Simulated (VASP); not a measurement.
A run of VASP 6.6.1:

The input INCAR:

```
ALGO = Fast ; EDIFF = 1E-6
ENCUT = 520 ; GGA = PE
ISIF = 2 ; ISMEAR = -1
LASPH = T ; LCHARG = F
LREAL = Auto ; LWAVE = F
NBANDS = 100 ; NELM = 60
PREC = Accurate ; SIGMA = 0.05
```

Contents of KPOINTS:

```
k-points
0
Gamma
  2 2 2
```

Contents of POSCAR:

```
Ag4Bi3S4Cl8
1.0
    7.9637200000      0.0000000000      0.0000000000
    1.9909300000     -6.8747500000      0.0000000000
    0.0000000000      0.0000000000     -8.8481320000
Cl Bi Ag S
8 3 4 4
Direct
    0.1798710205      0.3512587367      0.4355187061
    0.3296256330      0.7375235463      0.9502176279
    0.3294965451      0.7376365686      0.5486607795
    0.1797473320      0.3513129932      0.0633934937
    0.6695856861      0.2880036365      0.4397088561
    0.8131555130      0.7028942143      0.9491190909
    0.8131269334      0.7028578494      0.5496300236
    0.6696258989      0.2879357068      0.0590452312
    0.3361408298      0.5582635005      0.2494888187
    0.6534125354      0.3808976326      0.7493927532
    0.8552806060      0.5819535256      0.2493736531
    0.0010151215     -0.0299021783      0.5142276358
    0.0011101471     -0.0300160733     -0.0155678057
    0.5096102823     -0.0129254155      0.5061945278
    0.5095950333     -0.0128448307     -0.0072715913
    0.4511995685      0.1538517037      0.7494402208
    0.0348547023      0.8452883378      0.2493587347
    0.9667113675      0.1499622532      0.7493585087
    0.5407540814      0.8525070730      0.2494451936
```

Potentials or basis: VASP PAW PBE potentials, release 64 (Cl, Bi_d, Ag, S).

Run with:

```sh
$ cat potpaw_PBE.64/Cl/POTCAR potpaw_PBE.64/Bi_d/POTCAR potpaw_PBE.64/Ag/POTCAR potpaw_PBE.64/S/POTCAR > POTCAR
$ mpirun -np 1 vasp_std > vasp.out
```

Hardware: 1 thread of Intel(R) Xeon(R) Platinum 8488C (Sapphire Rapids), with other jobs on the host.

How long does it take, and how much memory?

Wall time 7.1 min on 1 thread of Intel(R) Xeon(R) Platinum 8488C (Sapphire Rapids) (shared host), peak memory 0.63 GiB. Counts: scf iterations 18, k points 8.
